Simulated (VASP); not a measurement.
# CdCu2GeSe4: which input changes matter, part 3 of 4

Aim: change the input of a sound run on CdCu2GeSe4 piece by piece and see what each change does. All runs use LDA. The start is a cell from a database of measured crystal structures.

VASP 6.6.1, plane waves and PAW; the level of theory is named at each step.

So far. Step 2 (Reference run): The pressure is -2.46 GPa and the largest force 0.496 eV/Å, so the cell is not at a minimum at these settings. Step 5 (Self-consistent run (LDA), changed input, try 2): Against the reference run the energy at zero smearing moves by -0.30 meV an atom and the pressure by -0.10 GPa.

**6. Relaxing cell and atoms (LDA), changed input**

Level of this step: LDA, no spin polarisation; plane waves and PAW (Cd, Cu, Ge_d, Se) (VASP).

The start need not lie at this functional's minimum. ISIF = 3 frees volume, shape and positions, and EDIFFG sets the threshold on forces and stress at which the search stops. Some settings are moved from the usual, to see what they do.

File INCAR:

```
SYSTEM = CdCu2GeSe4
PREC = Accurate
ENCUT = 410
EDIFF = 1E-06
NELM = 100
ISMEAR = -1
SIGMA = 0.05
LREAL = .FALSE.
ALGO = Normal
GGA = CA
NBANDS = 44
LASPH = .TRUE.
LORBIT = 11
LWAVE = .FALSE.
LCHARG = .FALSE.
KPAR = 8
IBRION = 2
NSW = 60
ISIF = 3
EDIFFG = -0.01
POTIM = 0.8
AMIX = 0.8
```

File POSCAR:

```
CdCu2GeSe4
1.0
   -2.8741000000      2.8741000000      5.5266500000
    2.8741000000     -2.8741000000      5.5266500000
    2.8741000000      2.8741000000     -5.5266500000
Cd Cu Ge Se
1 2 1 4
Direct
    0.0000000000      0.0000000000      0.0000000000
    0.2500000000      0.7500000000      0.5000000000
    0.7500000000      0.2500000000      0.5000000000
    0.5000000000      0.5000000000      0.0000000000
    0.4042000000      0.4042000000      0.5410000000
    0.5958000000      0.1368000000      0.0000000000
    0.8632000000      0.8632000000      0.4590000000
    0.1368000000      0.5958000000      0.0000000000
```

File KPOINTS:

```
Automatic mesh
0
Gamma
6 6 6
0 0 0
```

PAW data sets: Cd, Cu, Ge_d and Se (LDA family, release 64).

The run is started by

```bash
> mpirun -np 8 vasp_std
```

The log of the run:

```text
[... set-up lines as in an earlier step ...]
 entering main loop
       N       E                     dE             d eps       ncg     rms          rms(c)
DAV:   1     0.667781389563E+03    0.66778E+03   -0.28079E+04  3212   0.205E+03
DAV:   2     0.744852483540E+02   -0.59330E+03   -0.57379E+03  2644   0.609E+02
DAV:   3    -0.297191181400E+02   -0.10420E+03   -0.10211E+03  3396   0.189E+02
DAV:   4    -0.367806697112E+02   -0.70616E+01   -0.69930E+01  3424   0.533E+01
DAV:   5    -0.370599116139E+02   -0.27924E+00   -0.27885E+00  3612   0.109E+01    0.132E+01
DAV:   6    -0.431096973240E+02   -0.60498E+01   -0.88797E+01  3784   0.160E+02    0.174E+01
DAV:   7    -0.348692480100E+02    0.82404E+01   -0.32420E+01  3508   0.112E+02    0.574E+00
DAV:   8    -0.352365321020E+02   -0.36728E+00   -0.77481E+00  4240   0.323E+01    0.262E+00
DAV:   9    -0.351566363893E+02    0.79896E-01   -0.10880E+00  4056   0.176E+01    0.670E-01
DAV:  10    -0.351558069003E+02    0.82949E-03   -0.11017E-01  4068   0.586E+00    0.406E-01
DAV:  11    -0.351538996741E+02    0.19072E-02   -0.21557E-02  3884   0.283E+00    0.156E-01
DAV:  12    -0.351539802029E+02   -0.80529E-04   -0.22812E-03  4024   0.631E-01    0.403E-02
DAV:  13    -0.351539974285E+02   -0.17226E-04   -0.18051E-04  4028   0.106E-01    0.164E-02
DAV:  14    -0.351539947816E+02    0.26469E-05   -0.92242E-06  3712   0.354E-02    0.103E-02
DAV:  15    -0.351539929749E+02    0.18067E-05   -0.60804E-06  3044   0.440E-02    0.231E-03
DAV:  16    -0.351539932132E+02   -0.23828E-06   -0.29918E-06  2228   0.877E-03
   1 F= -.35153993E+02 E0= -.35153125E+02  d E =-.351540E+02
 curvature:   0.00 expect dE= 0.000E+00 dE for cont linesearch  0.000E+00
 trial: gam= 0.00000 g(F)=  0.760E-01 g(S)=  0.236E+00 ort = 0.000E+00 (trialstep = 0.100E+01)
 search vector abs. value=  0.312E+00
 bond charge predicted
       N       E                     dE             d eps       ncg     rms          rms(c)
DAV:   1    -0.422907110077E+02   -0.71367E+01   -0.11323E+02  3040   0.147E+02    0.237E+01
DAV:   2    -0.664645147517E+02   -0.24174E+02   -0.35056E+02  3464   0.343E+02    0.299E+01
DAV:   3    -0.356176194406E+02    0.30847E+02   -0.11111E+02  3260   0.168E+02    0.775E+00
DAV:   4    -0.349693662215E+02    0.64825E+00   -0.17518E+01  4208   0.772E+01    0.277E+00
DAV:   5    -0.351944866890E+02   -0.22512E+00   -0.31141E+00  4024   0.190E+01    0.168E+00
DAV:   6    -0.351837984033E+02    0.10688E-01   -0.19729E-01  3720   0.308E+00    0.113E+00
DAV:   7    -0.351815902335E+02    0.22082E-02   -0.44586E-02  4032   0.285E+00    0.229E-01
DAV:   8    -0.351813654727E+02    0.22476E-03   -0.56938E-03  3468   0.394E-01    0.174E-01
DAV:   9    -0.351810705023E+02    0.29497E-03   -0.30828E-03  4072   0.124E+00    0.826E-02
DAV:  10    -0.351810851830E+02   -0.14681E-04   -0.83868E-04  4064   0.419E-01    0.322E-02
DAV:  11    -0.351810812303E+02    0.39527E-05   -0.37347E-05  3968   0.923E-02    0.190E-02
DAV:  12    -0.351810785621E+02    0.26682E-05   -0.29526E-05  4084   0.125E-01    0.912E-03
DAV:  13    -0.351810774439E+02    0.11181E-05   -0.89563E-06  3020   0.597E-02    0.200E-03
DAV:  14    -0.351810775064E+02   -0.62466E-07   -0.80103E-07  1756   0.567E-03
   2 F= -.35181078E+02 E0= -.35180330E+02  d E =-.270843E-01
[...]
3 F= -.35243421E+02 E0= -.35242603E+02  d E =-.894280E-01
[...]
4 F= -.35265334E+02 E0= -.35264501E+02  d E =-.219127E-01
[...]
5 F= -.35265334E+02 E0= -.35264501E+02  d E =-.219132E-01
[...]
6 F= -.35265390E+02 E0= -.35264557E+02  d E =-.557599E-04
[...]
7 F= -.35265391E+02 E0= -.35264558E+02  d E =-.562599E-04
 curvature:  -0.49 expect dE=-0.952E-04 dE for cont linesearch -0.186E-05
 trial: gam= 1.37659 g(F)=  0.859E-06 g(S)=  0.195E-03 ort = 0.225E-04 (trialstep = 0.238E+00)
 search vector abs. value=  0.507E-03
 bond charge predicted
       N       E                     dE             d eps       ncg     rms          rms(c)
DAV:   1    -0.352655631226E+02   -0.17237E-03   -0.44064E-03  3524   0.600E-01    0.837E-02
DAV:   2    -0.352656057378E+02   -0.42615E-04   -0.19202E-03  3044   0.890E-01    0.951E-02
DAV:   3    -0.352654542016E+02    0.15154E-03   -0.14021E-03  3408   0.849E-01    0.357E-02
DAV:   4    -0.352654370768E+02    0.17125E-04   -0.11078E-04  3668   0.223E-01    0.662E-03
DAV:   5    -0.352654366994E+02    0.37742E-06   -0.81767E-06  3284   0.368E-02
   8 F= -.35265437E+02 E0= -.35264603E+02  d E =-.459748E-04
 trial-energy change:   -0.000046  1 .order   -0.000044   -0.000054   -0.000035
 step:   0.6712(harm=  0.6712)  dis= 0.00032  next Energy=   -35.265467 (dE=-0.762E-04)
 reached required accuracy - stopping structural energy minimisation
```

It took 2.4 min on 8 MPI ranks of AMD EPYC 9R45, shared host; peak memory 3.1 GiB; 17 min of CPU time.

Parts of OUTCAR (step 6):

```text
   k-points           NKPTS =     30   k-points in BZ     NKDIM =     30   number of bands    NBANDS=     44

   NELECT =      72.0000    total number of electrons

 E-fermi :   3.8853

 k-point     1 :       0.0000    0.0000    0.0000
  band No.  band energies     occupation
    ...
     33       1.9064      2.00000
     34       3.6573      1.97930
     35       3.8126      1.62142
     36       3.8126      1.62142
     37       3.8317      1.49059
     38       5.4848      0.00000
     39       6.7218      0.00000
     40       6.7590      0.00000
     41       7.1586      0.00000
     42       7.1586      0.00000
    ...

  Total        0.0589381      0.0589381     -0.0057348      0.0000000      0.0000000      0.0000000
  in kB        0.5387899      0.5387899     -0.0524255      0.0000000      0.0000000      0.0000000
  external PRESSURE =       0.3417181 kB  Pullay stress =       0.0000000 kB

 POSITION                                       TOTAL-FORCE (eV/Angst)
 -----------------------------------------------------------------------------------
      2.83150     -2.83150      5.46505        -0.000000      0.000000      0.000000
      2.83150      0.00000      2.73252        -0.000000     -0.000000      0.000000
      0.00000      2.83150      2.73252        -0.000000      0.000000      0.000000
      0.00000      0.00000      5.46505        -0.000000      0.000000      0.000000
      1.51060      1.51060      1.50171         0.001986      0.001986      0.000906
     -1.32090      1.32090      3.96334         0.001986     -0.001986     -0.000906
      1.32090      1.32090      6.96676        -0.001986     -0.001986      0.000906
      1.32090     -1.32090      3.96334        -0.001986      0.001986     -0.000906
 -----------------------------------------------------------------------------------
    total drift:                                0.000004      0.000004      0.000003

  FREE ENERGIE OF THE ION-ELECTRON SYSTEM (eV)
  ---------------------------------------------------
  free  energy   TOTEN  =       -35.2654366994 eV

  energy  without entropy=      -35.2637691342  energy(sigma->0) =      -35.26460292

 reached required accuracy - stopping structural energy minimisation

[... 6 parts as in an earlier step ...]

[... 10 further parts left out ...]
```

AMIX acts on the way to self-consistency or on speed; a fully converged result doesn't depend on them, though slow mixing can meet EDIFF with the stress still off. The run keeps the 8 symmetry operations of its start, so it cannot find a distortion of lower symmetry.

Step by step:

```tsv
step	energy less that of the first step (eV)	largest force (eV/Å)	pressure (GPa)	volume (Å³)
1	0.0000	0.4963	-2.49	182.61
2	-0.0271	0.1899	3.63	167.99
3	-0.0894	0.3512	0.51	174.38
4	-0.1113	0.0038	-0.02	175.33
5	-0.1113	0.0031	-0.02	175.33
6	-0.1114	0.0014	0.09	175.22
7	-0.1114	0.0017	0.06	175.22
8	-0.1114	0.0030	0.03	175.26
```

```tsv
conventional cell, symmetrised	before	after	change
a (Å)	5.748	5.663	-1.5 %
b (Å)	5.748	5.663	-1.5 %
c (Å)	11.053	10.930	-1.1 %
volume (Å³/atom)	22.83	21.91	-4.0 %
```

The atoms that moved most (Å, as changes of fractional coordinates times the final cell):

```tsv
atom	dx	dy	dz	length
Se7	0.021	0.021	0.040	0.050
Se5	-0.021	-0.021	0.040	0.050
Se6	-0.021	0.021	-0.040	0.050
Se8	0.021	-0.021	-0.040	0.050
```

Final coordinates:

```xyz
8
Lattice="-2.8315 2.8315 5.4650 2.8315 -2.8315 5.4650 2.8315 2.8315 -5.4650" Properties=species:S:1:pos:R:3 pbc="T T T"
Cd    0.0000    0.0000    0.0000
Cu    2.8315    0.0000    2.7325
Cu    0.0000    2.8315    2.7325
Ge    0.0000    0.0000    5.4650
Se    1.5106    1.5106    1.5017
Se   -1.3209    1.3209    3.9633
Se    1.3209    1.3209    6.9668
Se    1.3209   -1.3209    3.9633
```

This step gave:

* irreducible k-points: 30
* free energy (TOTEN): -35.27 eV
* energy at zero smearing: -35.26 eV
* Fermi energy: 3.885 eV
* pressure: 0.03417 GPa
* metallic: yes
* SCF cycles over all ionic steps: 68

It ends with a largest force of 0.003 eV/Å and a pressure of 0.03 GPa.

**7. Full relaxation (LDA), changed input**

This step: LDA, DFT+U, no spin polarisation; plane waves and PAW (Cd, Cu, Ge_d, Se) (VASP 6.6.1).

This run is made with a changed input; what comes of it follows.

INCAR: that of step 6 with these lines changed.

```diff
@@ -4,3 +4,3 @@
 EDIFF = 1E-06
-NELM = 100
+NELM = 62
 ISMEAR = -1
@@ -17,6 +17,8 @@
 IBRION = 2
-NSW = 60
+NSW = 30
 ISIF = 3
 EDIFFG = -0.01
-POTIM = 0.8
-AMIX = 0.8
+LDAU = .TRUE.
+LDAUTYPE = 2
+LDAUL = 2 2 2 2 2
+LDAUU = 4
```

POSCAR is that of step 6.

KPOINTS is that of step 6.

The run is started by

```bash
> mpirun -np 8 vasp_std
```

The log of the run:

```text
[banner, memory and clock lines left out]
running    8 mpi-ranks, on    1 nodes
[...]
|                                                                             |
|           W    W    AA    RRRRR   N    N  II  N    N   GGGG   !!!           |
|           W    W   A  A   R    R  NN   N  II  NN   N  G    G  !!!           |
|           W    W  A    A  R    R  N N  N  II  N N  N  G       !!!           |
|           W WW W  AAAAAA  RRRRR   N  N N  II  N  N N  G  GGG   !            |
|           WW  WW  A    A  R   R   N   NN  II  N   NN  G    G                |
|           W    W  A    A  R    R  N    N  II  N    N   GGGG   !!!           |
|                                                                             |
|     For optimal performance we recommend to set                             |
|       NCORE = 2 up to number-of-cores-per-socket                            |
|     NCORE specifies how many cores store one orbital (NPAR=cpu/NCORE).      |
|     This setting can greatly improve the performance of VASP for DFT.       |
|     The default, NCORE=1 might be grossly inefficient on modern             |
|     multi-core architectures or massively parallel machines. Do your        |
|     Unfortunately you need to use the default for GW and RPA                |
|     calculations (for HF NCORE is supported but not extensively tested      |
|     yet).                                                                   |
|                                                                             |

|                                                                             |
|     EEEEEEE  RRRRRR   RRRRRR   OOOOOOO  RRRRRR      ###     ###     ###     |
|     E        R     R  R     R  O     O  R     R     ###     ###     ###     |
|     E        R     R  R     R  O     O  R     R     ###     ###     ###     |
|     EEEEE    RRRRRR   RRRRRR   O     O  RRRRRR       #       #       #      |
|     E        R   R    R   R    O     O  R   R                               |
|     E        R    R   R    R   O     O  R    R      ###     ###     ###     |
|     EEEEEEE  R     R  R     R  OOOOOOO  R     R     ###     ###     ###     |
|                                                                             |
|     Error reading item LDAUU from file INCAR.                               |
|     Error code was IERR= 5 ... .                                            |
|                                                                             |
|       ---->  I REFUSE TO CONTINUE WITH THIS SICK JOB ... BYE!!! <----       |
|                                                                             |

1
1
1
1
1
1
1
1
```

Run time: 5.6 s. Hardware: 8 MPI ranks.

VASP stopped before it finished a first electronic cycle.

VASP's message: “Error reading item LDAUU from file INCAR. Error code was IERR= 5 ... .”. No number of this run is used.

The fault in the input: wrong count of Hubbard values (LDAU = true, LDAUTYPE = 2, LDAUL = "2 2 2 2 2" and LDAUU = "4"). LDAUL, LDAUU and LDAUJ need one entry a species.

**8. Self-consistent run (LDA), changed input, try 3**

This step: LDA, no spin polarisation; plane waves and PAW (Cd, Cu, Ge_d, Se) (VASP 6.6.1).

A single point gives energy, forces and stress at these settings. Some settings are moved from the usual, to see what they do.

File INCAR:

```
SYSTEM = CdCu2GeSe4
PREC = Accurate
ENCUT = 410
EDIFF = 1E-06
NELM = 100
ISMEAR = -1
SIGMA = 0.05
LREAL = .FALSE.
ALGO = Normal
GGA = CA
NBANDS = 44
LASPH = .TRUE.
LORBIT = 11
LWAVE = .FALSE.
LCHARG = .FALSE.
KPAR = 8
ISIF = 2
MAXMIX = 10
KSPACING = 0.2
```

POSCAR is that of step 7.

The run is started by

```bash
> mpirun -np 8 vasp_std
```

The log of the run:

```text
[banner, memory and clock lines left out]
running    8 mpi-ranks, on    1 nodes
 distrk:  each k-point on    1 cores,    8 groups
 distr:  one band on    1 cores,    1 groups

 POSCAR found type information on POSCAR CdCuGeSe
 POSCAR found :  4 types and       8 ions
 [... a notice as in an earlier step ...]

 LDA part: xc-table for (Slater(with rela. corr.)+CA(PZ))
 , standard interpolation
|                                                                             |
|           W    W    AA    RRRRR   N    N  II  N    N   GGGG   !!!           |
|           W    W   A  A   R    R  NN   N  II  NN   N  G    G  !!!           |
|           W    W  A    A  R    R  N N  N  II  N N  N  G       !!!           |
|           W WW W  AAAAAA  RRRRR   N  N N  II  N  N N  G  GGG   !            |
|           WW  WW  A    A  R   R   N   NN  II  N   NN  G    G                |
|           W    W  A    A  R    R  N    N  II  N    N   GGGG   !!!           |
|                                                                             |
|     Your reciprocal lattice and k-lattice belong to different lattice       |
|     classes:                                                                |
|                                                                             |
|        The reciprocal lattice is body-centered tetragonal,                  |
|        whereas your k-lattice is base-centered monoclinic.                  |
|                                                                             |
|     Results are often still useful ...                                      |
|                                                                             |

 INCAR ok, starting setup
 POSCAR ok, starting setup
 FFT: planning ... GRIDC
 FFT: planning ... GRID_SOFT
 FFT: planning ... GRID
 WAVECAR not read
 entering main loop
       N       E                     dE             d eps       ncg     rms          rms(c)
DAV:   1     0.671656300946E+03    0.67166E+03   -0.27885E+04 12336   0.206E+03
DAV:   2     0.757263292252E+02   -0.59593E+03   -0.57630E+03 10224   0.613E+02
DAV:   3    -0.296918524169E+02   -0.10542E+03   -0.10331E+03 13152   0.190E+02
DAV:   4    -0.367866189298E+02   -0.70948E+01   -0.70247E+01 13308   0.536E+01
DAV:   5    -0.370590871558E+02   -0.27247E+00   -0.27207E+00 14020   0.107E+01    0.132E+01
DAV:   6    -0.368916702874E+02    0.16742E+00   -0.31306E+01 14392   0.871E+01    0.959E+00
DAV:   7    -0.351121505786E+02    0.17795E+01   -0.80216E+00 13220   0.686E+01    0.528E+00
DAV:   8    -0.352768296909E+02   -0.16468E+00   -0.32141E+00 15984   0.205E+01    0.331E+00
DAV:   9    -0.351595977776E+02    0.11723E+00   -0.11758E+00 14648   0.194E+01    0.701E-01
DAV:  10    -0.351541542185E+02    0.54436E-02   -0.96970E-02 14872   0.596E+00    0.184E-01
DAV:  11    -0.351547030804E+02   -0.54886E-03   -0.97785E-03 16000   0.122E+00    0.111E-01
DAV:  12    -0.351545728636E+02    0.13022E-03   -0.12548E-03 16008   0.637E-01    0.236E-02
DAV:  13    -0.351545749818E+02   -0.21182E-05   -0.11279E-04 13200   0.640E-02    0.195E-02
DAV:  14    -0.351545743635E+02    0.61828E-06   -0.83508E-06 15388   0.271E-02
   1 F= -.35154574E+02 E0= -.35154005E+02  d E =-.113858E-02
```

Wall time 93 s (8 MPI ranks); peak memory 5.7 GiB.

OUTCAR, selected parts (step 8):

```text
   k-points           NKPTS =    116   k-points in BZ     NKDIM =    116   number of bands    NBANDS=     44

   NELECT =      72.0000    total number of electrons

 E-fermi :   3.4661

 k-point     1 :       0.0000    0.0000    0.0000
  band No.  band energies     occupation
    ...
     33       1.6735      2.00000
     34       3.1895      1.99212
     35       3.3571      1.79675
     36       3.3679      1.75392
     37       3.3679      1.75392
     38       5.0892      0.00000
     39       6.1914      0.00000
     40       6.3379      0.00000
     41       6.8647      0.00000
     42       6.8647      0.00000
    ...

  Total       -3.0690816     -3.0690816     -2.5123765      0.0000000      0.0000000     -0.0000000
  in kB      -26.9273313    -26.9273313    -22.0429443      0.0000000      0.0000000     -0.0000000
  external PRESSURE =     -25.2992023 kB  Pullay stress =       0.0000000 kB

 POSITION                                       TOTAL-FORCE (eV/Angst)
 -----------------------------------------------------------------------------------
      0.00000      0.00000      0.00000         0.000000     -0.000000      0.000000
      2.87410      0.00000      2.76333         0.000000     -0.000000     -0.000000
      0.00000      2.87410      2.76333         0.000000     -0.000000     -0.000000
      0.00000      0.00000      5.52665         0.000000     -0.000000      0.000000
      1.55489      1.55489      1.47783        -0.209445     -0.209445      0.398224
     -1.31921      1.31921      4.04882        -0.209445      0.209445     -0.398224
      1.31921      1.31921      7.00448         0.209445      0.209445      0.398224
      1.31921     -1.31921      4.04882         0.209445     -0.209445     -0.398224
 -----------------------------------------------------------------------------------
    total drift:                               -0.000001     -0.000001     -0.000000

  FREE ENERGIE OF THE ION-ELECTRON SYSTEM (eV)
  ---------------------------------------------------
  free  energy   TOTEN  =       -35.1545743635 eV

  energy  without entropy=      -35.1534357827  energy(sigma->0) =      -35.15400507

[... 6 parts as in an earlier step ...]

[... 10 further parts left out ...]
```

MAXMIX acts on the way to self-consistency or on speed; a fully converged result doesn't depend on them, though slow mixing can meet EDIFF with the stress still off.

This step gave:

| Quantity | Value |
| --- | --- |
| irreducible k-points | 116 |
| free energy (TOTEN) | -35.15 eV |
| energy at zero smearing | -35.15 eV |
| Fermi energy | 3.466 eV |
| pressure | -2.530 GPa |

Force by atom:

```tsv
atom	x (eV/Å)	y (eV/Å)	z (eV/Å)	size
Cd1	0.000	0.000	0.000	0.000
Cu2	0.000	0.000	0.000	0.000
Cu3	0.000	0.000	0.000	0.000
Ge4	0.000	0.000	0.000	0.000
Se5	-0.209	-0.209	0.398	0.496
Se6	-0.209	0.209	-0.398	0.496
Se7	0.209	0.209	0.398	0.496
Se8	0.209	-0.209	-0.398	0.496
```

Against the reference run the energy at zero smearing moves by -0.11 meV an atom and the pressure by -0.07 GPa.

(Part 3 of 4 ends here.)

[Lines on the potential files, build, host, timing and source positions are cut from VASP's logs without a mark.]

[Logs are printed without paths, hosts, clocks, repeated set-up lines and the standing remarks that a program may print on its own settings, such as how far it seeks lower states.]

[Hosts, paths, dates, database ids (printed as entryN), source tags and the programs' standing remarks are cut or masked in the printed files.]

[A measured line is paired with the nearest computed mode of its activity, which favours agreement.]

[In band tables of VASP the shares of atoms and orbitals are scaled to a sum of 1 inside the atoms' spheres.]
